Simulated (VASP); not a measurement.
# BaEuO2 (R-3m) in VASP: further runs

BaEuO2 is run at these levels: r2SCAN+U; tasks: single point.

All numbers are computed with VASP 6.6.1; they aren't measurements. Logs are shortened: lines on timing, memory, paths and dates and some standing lists are left out, and cuts for length are marked.

**1. The cell of the first run**

It takes space group R-3m (No. 166, trigonal). The conventional cell has a = 3.752 Å, b = 3.752 Å, c = 18.775 Å, α = 90.00°, β = 90.00°, γ = 120.00°. Ba (site symmetry -3m) has 6 O at 2.79 Å and 6 Ba at 3.75 Å and 6 Eu at 3.81 Å within 3.9 Å. Within 3.4 Å of Eu (site symmetry -3m) lie 6 O at 2.56 Å. O (site symmetry 3m) has 3 Eu at 2.56 Å and 3 Ba at 2.79 Å and 3 O at 3.49 Å within 3.5 Å.

**2. Single point, r2SCAN+U, collinear spin, ferromagnetic start**

Input file POSCAR:

```
BaEuO2
1.0
    1.8762458300      1.0832510400      6.2584957900
   -1.8762458300      1.0832510400      6.2584957900
    0.0000000000     -2.1665020700      6.2584957900
Ba Eu O
1 1 2
Direct
    0.0000000000      0.0000000000      0.0000000000
    0.5000000000      0.5000000000      0.5000000000
    0.2396640000      0.2396640000      0.2396640000
    0.7603360000      0.7603360000      0.7603360000
```

Input file INCAR.step1:

```
PREC = Accurate
ENCUT = 520
ISMEAR = 0
SIGMA = 0.05
LREAL = False
LASPH = True
NELM = 150
ISPIN = 2
MAGMOM = 0 7 0 0
LMAXMIX = 6
LDAU = True
LDAUTYPE = 2
LDAUL = -1 3 -1
LDAUU = 0 1 0
LDAUJ = 0 0 0
NBANDS = 32
GGA = PE
ALGO = Normal
EDIFF = 1E-4
LWAVE = True
LCHARG = False
```

Input file INCAR.step2:

```
PREC = Accurate
ENCUT = 520
EDIFF = 1E-6
ISMEAR = 0
SIGMA = 0.05
LREAL = False
LASPH = True
NELM = 150
ALGO = Normal
ISIF = 2
LWAVE = False
LCHARG = False
ISPIN = 2
MAGMOM = 0 7 0 0
LORBIT = 11
LMAXMIX = 6
LDAU = True
LDAUTYPE = 2
LDAUL = -1 3 -1
LDAUU = 0 1 0
LDAUJ = 0 0 0
LDAUPRINT = 1
METAGGA = R2SCAN
LMIXTAU = True
NBANDS = 32
ISTART = 1
```

Input file KPOINTS:

```
Automatic mesh
0
Gamma
  6 6 6
```

Potentials or basis: VASP PAW PBE potentials, release 64 (Ba_sv, Eu, O).

On the command line:

```console
$ cat potpaw_PBE.64/Ba_sv/POTCAR potpaw_PBE.64/Eu/POTCAR potpaw_PBE.64/O/POTCAR > POTCAR
$ cp INCAR.step1 INCAR
$ mpirun -np 1 vasp_std > vasp.out
$ cp INCAR.step2 INCAR
$ mpirun -np 1 vasp_std > vasp.out
```

OUTCAR:

```text
PREC = Accurate
   ENCUT = 520
   EDIFF = 1E-6
   ISMEAR = 0
   LREAL = False
   LASPH = True
   NELM = 150
   ISIF = 2
   ISPIN = 2
   LORBIT = 11
   METAGGA = R2SCAN
   ISTART = 1

 ion  position               nearest neighbor table
   1  0.000  0.000  0.000-   4 2.79   4 2.79   3 2.79   3 2.79   4 2.79   3 2.79   2 3.81   2 3.81
                             2 3.81   2 3.81   2 3.81   2 3.81
   2  0.500  0.500  0.500-   3 2.56   3 2.56   4 2.56   4 2.56   3 2.56   4 2.56   1 3.81   1 3.81
                             1 3.81   1 3.81   1 3.81   1 3.81
   3  0.240  0.240  0.240-   2 2.56   2 2.56   2 2.56   1 2.79   1 2.79   1 2.79
   4  0.760  0.760  0.760-   2 2.56   2 2.56   2 2.56   1 2.79   1 2.79   1 2.79

  LATTYP: Found a trigonal (rhomboedric) cell.
 ALAT       =     6.6228770775
 COS(alpha) =     0.8394848283

  Lattice vectors:

 A1 = (   1.8762458300,   1.0832510400,   6.2584957900)
 A2 = (  -1.8762458300,   1.0832510400,   6.2584957900)
 A3 = (   0.0000000000,  -2.1665020700,   6.2584957900)

Analysis of symmetry for initial positions (statically):
=====================================================================
 Subroutine PRICEL returns:
 Original cell was already a primitive cell.

 Routine SETGRP: Setting up the symmetry group for a
 trigonal (rhombohedral) supercell.

 Subroutine GETGRP returns: Found 12 space group operations
 (whereof 12 operations were pure point group operations)
 out of a pool of 12 trial point group operations.

The static configuration has the point symmetry D_3d.

Analysis of symmetry for dynamics (positions and initial velocities):
=====================================================================
 Subroutine PRICEL returns:
 Original cell was already a primitive cell.

 Routine SETGRP: Setting up the symmetry group for a
 trigonal (rhombohedral) supercell.

 Subroutine GETGRP returns: Found 12 space group operations
 (whereof 12 operations were pure point group operations)
 out of a pool of 12 trial point group operations.

The dynamic configuration has the point symmetry D_3d.

Analysis of structural, dynamic, and magnetic symmetry:
=====================================================================
 Subroutine PRICEL returns:
 Original cell was already a primitive cell.

 Routine SETGRP: Setting up the symmetry group for a
 trigonal (rhombohedral) supercell.

 Subroutine GETGRP returns: Found 12 space group operations
 (whereof 12 operations were pure point group operations)
 out of a pool of 12 trial point group operations.

The overall configuration has the point symmetry D_3d.

 Subroutine INISYM returns: Found 12 space group operations
 (whereof 12 operations are pure point group operations),
 and found     1 'primitive' translations

----------------------------------------------------------------------------------------

                                     Primitive cell

  volume of cell :      76.3203
[... 135 lines left out ...]

atom =   2  type =  2  l = 3

 onsite density matrix

spin component  1

  0.8996 -0.0000  0.0000  0.0756 -0.0000  0.0000  0.0000
 -0.0000  0.9679  0.0000  0.0000  0.0019 -0.0000 -0.0000
  0.0000  0.0000  0.9758  0.0000 -0.0000  0.0019  0.0000
  0.0756  0.0000  0.0000  0.8641 -0.0000  0.0000  0.0000
 -0.0000  0.0019 -0.0000 -0.0000  0.9758  0.0000  0.0000
  0.0000 -0.0000  0.0019  0.0000  0.0000  0.9679 -0.0000
  0.0000 -0.0000  0.0000  0.0000  0.0000 -0.0000  0.9735

spin component  2

  0.0039 -0.0000  0.0000 -0.0034 -0.0000  0.0000  0.0000
 -0.0000  0.0051 -0.0000  0.0000  0.0013 -0.0000 -0.0000
  0.0000 -0.0000  0.0021  0.0000  0.0000  0.0013  0.0000
 -0.0034  0.0000  0.0000  0.0032 -0.0000  0.0000 -0.0000
 -0.0000  0.0013  0.0000 -0.0000  0.0021  0.0000  0.0000
  0.0000 -0.0000  0.0013  0.0000  0.0000  0.0051 -0.0000
  0.0000 -0.0000  0.0000 -0.0000  0.0000 -0.0000  0.0019

 occupancies and eigenvectors

  o =  0.0001  v =  0.0000  0.0000  0.0000  0.0000  0.0000  0.0000  0.0000  0.6717  0.0000 -0.0000  0.7409 -0.0000 -0.0000 -0.0000      0.0000  0.0000  0.0000  0.0000  0.0000  0.0000  0.0000  0.0000  0.0000  0.0000  0.0000  0.0000  0.0000  0.0000
  o =  0.0017  v =  0.0000  0.0000  0.0000  0.0000  0.0000  0.0000  0.0000 -0.0000 -0.3435  0.0000  0.0000  0.9392 -0.0000 -0.0000      0.0000  0.0000  0.0000  0.0000  0.0000  0.0000  0.0000  0.0000  0.0000  0.0000  0.0000  0.0000  0.0000  0.0000
  o =  0.0017  v =  0.0000  0.0000  0.0000  0.0000  0.0000  0.0000  0.0000 -0.0000  0.0000  0.9392  0.0000 -0.0000 -0.3435 -0.0000      0.0000  0.0000  0.0000  0.0000  0.0000  0.0000  0.0000  0.0000  0.0000  0.0000  0.0000  0.0000  0.0000  0.0000
  o =  0.0019  v =  0.0000  0.0000  0.0000  0.0000  0.0000  0.0000  0.0000 -0.0000 -0.0000  0.0000 -0.0000  0.0000 -0.0000  1.0000      0.0000  0.0000  0.0000  0.0000  0.0000  0.0000  0.0000  0.0000  0.0000  0.0000  0.0000  0.0000  0.0000  0.0000
  o =  0.0056  v =  0.0000  0.0000  0.0000  0.0000  0.0000  0.0000  0.0000 -0.0000 -0.0000 -0.3435  0.0000 -0.0000 -0.9392  0.0000      0.0000  0.0000  0.0000  0.0000  0.0000  0.0000  0.0000  0.0000  0.0000  0.0000  0.0000  0.0000  0.0000  0.0000
  o =  0.0056  v =  0.0000  0.0000  0.0000  0.0000  0.0000  0.0000  0.0000  0.0000 -0.9392  0.0000  0.0000 -0.3435  0.0000  0.0000      0.0000  0.0000  0.0000  0.0000  0.0000  0.0000  0.0000  0.0000  0.0000  0.0000  0.0000  0.0000  0.0000  0.0000
  o =  0.0070  v =  0.0000  0.0000  0.0000  0.0000  0.0000  0.0000  0.0000 -0.7409  0.0000  0.0000  0.6717  0.0000  0.0000 -0.0000      0.0000  0.0000  0.0000  0.0000  0.0000  0.0000  0.0000  0.0000  0.0000  0.0000  0.0000  0.0000  0.0000  0.0000
  o =  0.8042  v = -0.6209 -0.0000  0.0000  0.7839  0.0000 -0.0000 -0.0000  0.0000  0.0000  0.0000  0.0000  0.0000  0.0000  0.0000      0.0000  0.0000  0.0000  0.0000  0.0000  0.0000  0.0000  0.0000  0.0000  0.0000  0.0000  0.0000  0.0000  0.0000
  o =  0.9595  v =  0.7839 -0.0000 -0.0000  0.6209  0.0000 -0.0000 -0.0000  0.0000  0.0000  0.0000  0.0000  0.0000  0.0000  0.0000      0.0000  0.0000  0.0000  0.0000  0.0000  0.0000  0.0000  0.0000  0.0000  0.0000  0.0000  0.0000  0.0000  0.0000
  o =  0.9675  v =  0.0000  0.9753  0.0000  0.0000 -0.2208 -0.0000  0.0000  0.0000  0.0000  0.0000  0.0000  0.0000  0.0000  0.0000      0.0000  0.0000  0.0000  0.0000  0.0000  0.0000  0.0000  0.0000  0.0000  0.0000  0.0000  0.0000  0.0000  0.0000
  o =  0.9675  v =  0.0000  0.0000 -0.2208  0.0000 -0.0000  0.9753  0.0000  0.0000  0.0000  0.0000  0.0000  0.0000  0.0000  0.0000      0.0000  0.0000  0.0000  0.0000  0.0000  0.0000  0.0000  0.0000  0.0000  0.0000  0.0000  0.0000  0.0000  0.0000
  o =  0.9735  v =  0.0000  0.0000 -0.0000 -0.0000  0.0000 -0.0000 -1.0000  0.0000  0.0000  0.0000  0.0000  0.0000  0.0000  0.0000      0.0000  0.0000  0.0000  0.0000  0.0000  0.0000  0.0000  0.0000  0.0000  0.0000  0.0000  0.0000  0.0000  0.0000
  o =  0.9763  v =  0.0000 -0.2208  0.0000 -0.0000 -0.9753  0.0000 -0.0000  0.0000  0.0000  0.0000  0.0000  0.0000  0.0000  0.0000      0.0000  0.0000  0.0000  0.0000  0.0000  0.0000  0.0000  0.0000  0.0000  0.0000  0.0000  0.0000  0.0000  0.0000
  o =  0.9763  v =  0.0000  0.0000  0.9753  0.0000  0.0000  0.2208 -0.0000  0.0000  0.0000  0.0000  0.0000  0.0000  0.0000  0.0000      0.0000  0.0000  0.0000  0.0000  0.0000  0.0000  0.0000  0.0000  0.0000  0.0000  0.0000  0.0000  0.0000  0.0000

 number of electron      38.9999998 magnetization       6.9163768

 Free energy of the ion-electron system (eV)
  ---------------------------------------------------
  ext. energy  EPLUGINS =         0.00000000
  ---------------------------------------------------
  free energy    TOTEN  =       -89.33864185 eV

  energy without entropy =      -89.33455118  energy(sigma->0) =      -89.33659652

 E-fermi :   4.4086     XC(G=0): -10.7540

 val. band max:        4.4050545995   @ k =   0.5000   0.5000   0.3333
 cond. band min:       4.4144092913   @ k =   0.3333   0.1667   0.1667
 fundamental gap:      0.0093546918
 Fermi energy:         4.4085612167

 spin component 1

 k-point     1 :       0.0000    0.0000    0.0000
  band No.  band energies     occupation
      1     -38.1596      1.00000
      2     -25.1216      1.00000
      3     -17.1238      1.00000
      4     -16.0695      1.00000
      5     -16.0695      1.00000
      6     -14.7446      1.00000
[... 1625 lines left out ...]
     30      11.5109      0.00000
     31      11.8200      0.00000

 [... further k-points ...]

 [bands above 31 left out]

------------------------ aborting loop because EDIFF is reached ----------------------------------------

  FORCE on cell =-STRESS in cart. coord.  units (eV):
  Direction    XX          YY          ZZ          XY          YZ          ZX
  --------------------------------------------------------------------------------------
  -------------------------------------------------------------------------------------
  Total       -1.0816598     -1.0816598     -1.0877980      0.0000000     -0.0000000      0.0000000
  in kB      -22.7070763    -22.7070764    -22.8359342      0.0000000     -0.0000000      0.0000000
  external PRESSURE =     -22.7500290 kB  Pullay stress =       0.0000000 kB

 VOLUME and BASIS-vectors are now :
 -----------------------------------------------------------------------------
  energy-cutoff  :      520.00
  volume of cell :       76.32
      direct lattice vectors                 reciprocal lattice vectors
     1.876245830  1.083251040  6.258495790     0.266489600  0.153857842  0.053260934
    -1.876245830  1.083251040  6.258495790    -0.266489600  0.153857842  0.053260934
     0.000000000 -2.166502070  6.258495790     0.000000000 -0.307715684  0.053260935

 POSITION                                       TOTAL-FORCE (eV/Angst)
 -----------------------------------------------------------------------------------
      0.00000      0.00000      0.00000         0.000000     -0.000000      0.000000
      0.00000      0.00000      9.38774         0.000000     -0.000000      0.000000
      0.00000      0.00000      4.49981         0.000000     -0.000000     -0.011790
      0.00000      0.00000     14.27568         0.000000      0.000000      0.011790
 -----------------------------------------------------------------------------------
    total drift:                                0.000000      0.000000     -0.000000

  FREE ENERGIE OF THE ION-ELECTRON SYSTEM (eV)
  ---------------------------------------------------
  free  energy   TOTEN  =       -89.3386418521 eV

  energy  without entropy=      -89.3345511779  energy(sigma->0) =      -89.33659652

 total charge

# of ion       s       p       d       f       tot
--------------------------------------------------
    1        2.023   5.624   0.376   0.000   8.023
    2        2.039   5.817   0.313   6.640  14.809
    3        1.559   3.416   0.000   0.000   4.975
    4        1.559   3.416   0.000   0.000   4.975
--------------------------------------------------
tot          7.180  18.272   0.689   6.640  32.781

 magnetization (x)

# of ion       s       p       d       f       tot
--------------------------------------------------
    1        0.001   0.001   0.064   0.000   0.065
    2       -0.025  -0.188   0.068   6.595   6.450
    3       -0.003  -0.056   0.000   0.000  -0.059
    4       -0.003  -0.056   0.000   0.000  -0.059
--------------------------------------------------
tot         -0.029  -0.299   0.131   6.595   6.398
```

It took 19 min on 1 thread of Intel Xeon 6975P-C (Granite Rapids), shared host; peak memory 0.59 GiB.

Results:

```yaml
Free_energy: -89.3386 eV
Pressure: -2.3 GPa
Largest_force: 0.012 eV/Å
Net_moment: 6.92 μB per cell
Site_moments: Ba +0.07; Eu +6.45; O -0.06 μB
Valence_electrons_inside_the_program's_atomic_spheres: Ba 8.02; Eu 14.81; O 4.97
```

Forces on the atoms (eV/Å):
```
Ba   0.000  0.000  0.000
Eu   0.000  0.000  0.000
O    0.000  0.000 -0.012
O    0.000  0.000  0.012
```

Eigenvalues of the final occupation matrices:
```
    site  spin  trace                         eigenvalues
site 2 f     1   6.62  0.80 0.96 0.97 0.97 0.97 0.98 0.98
site 2 f     2   0.02  0.00 0.00 0.00 0.00 0.01 0.01 0.01
```

Caveat: the PAW data sets were made with another functional, which shifts forces and pressure a little; spin-orbit coupling is left out, which moves the levels of the heavy elements; a cell with one magnetic atom can't hold antiferromagnetic order, which such compounds often take. The state reached can hang on the start; a lower one may exist.

(Continued in part 2 of 2.)
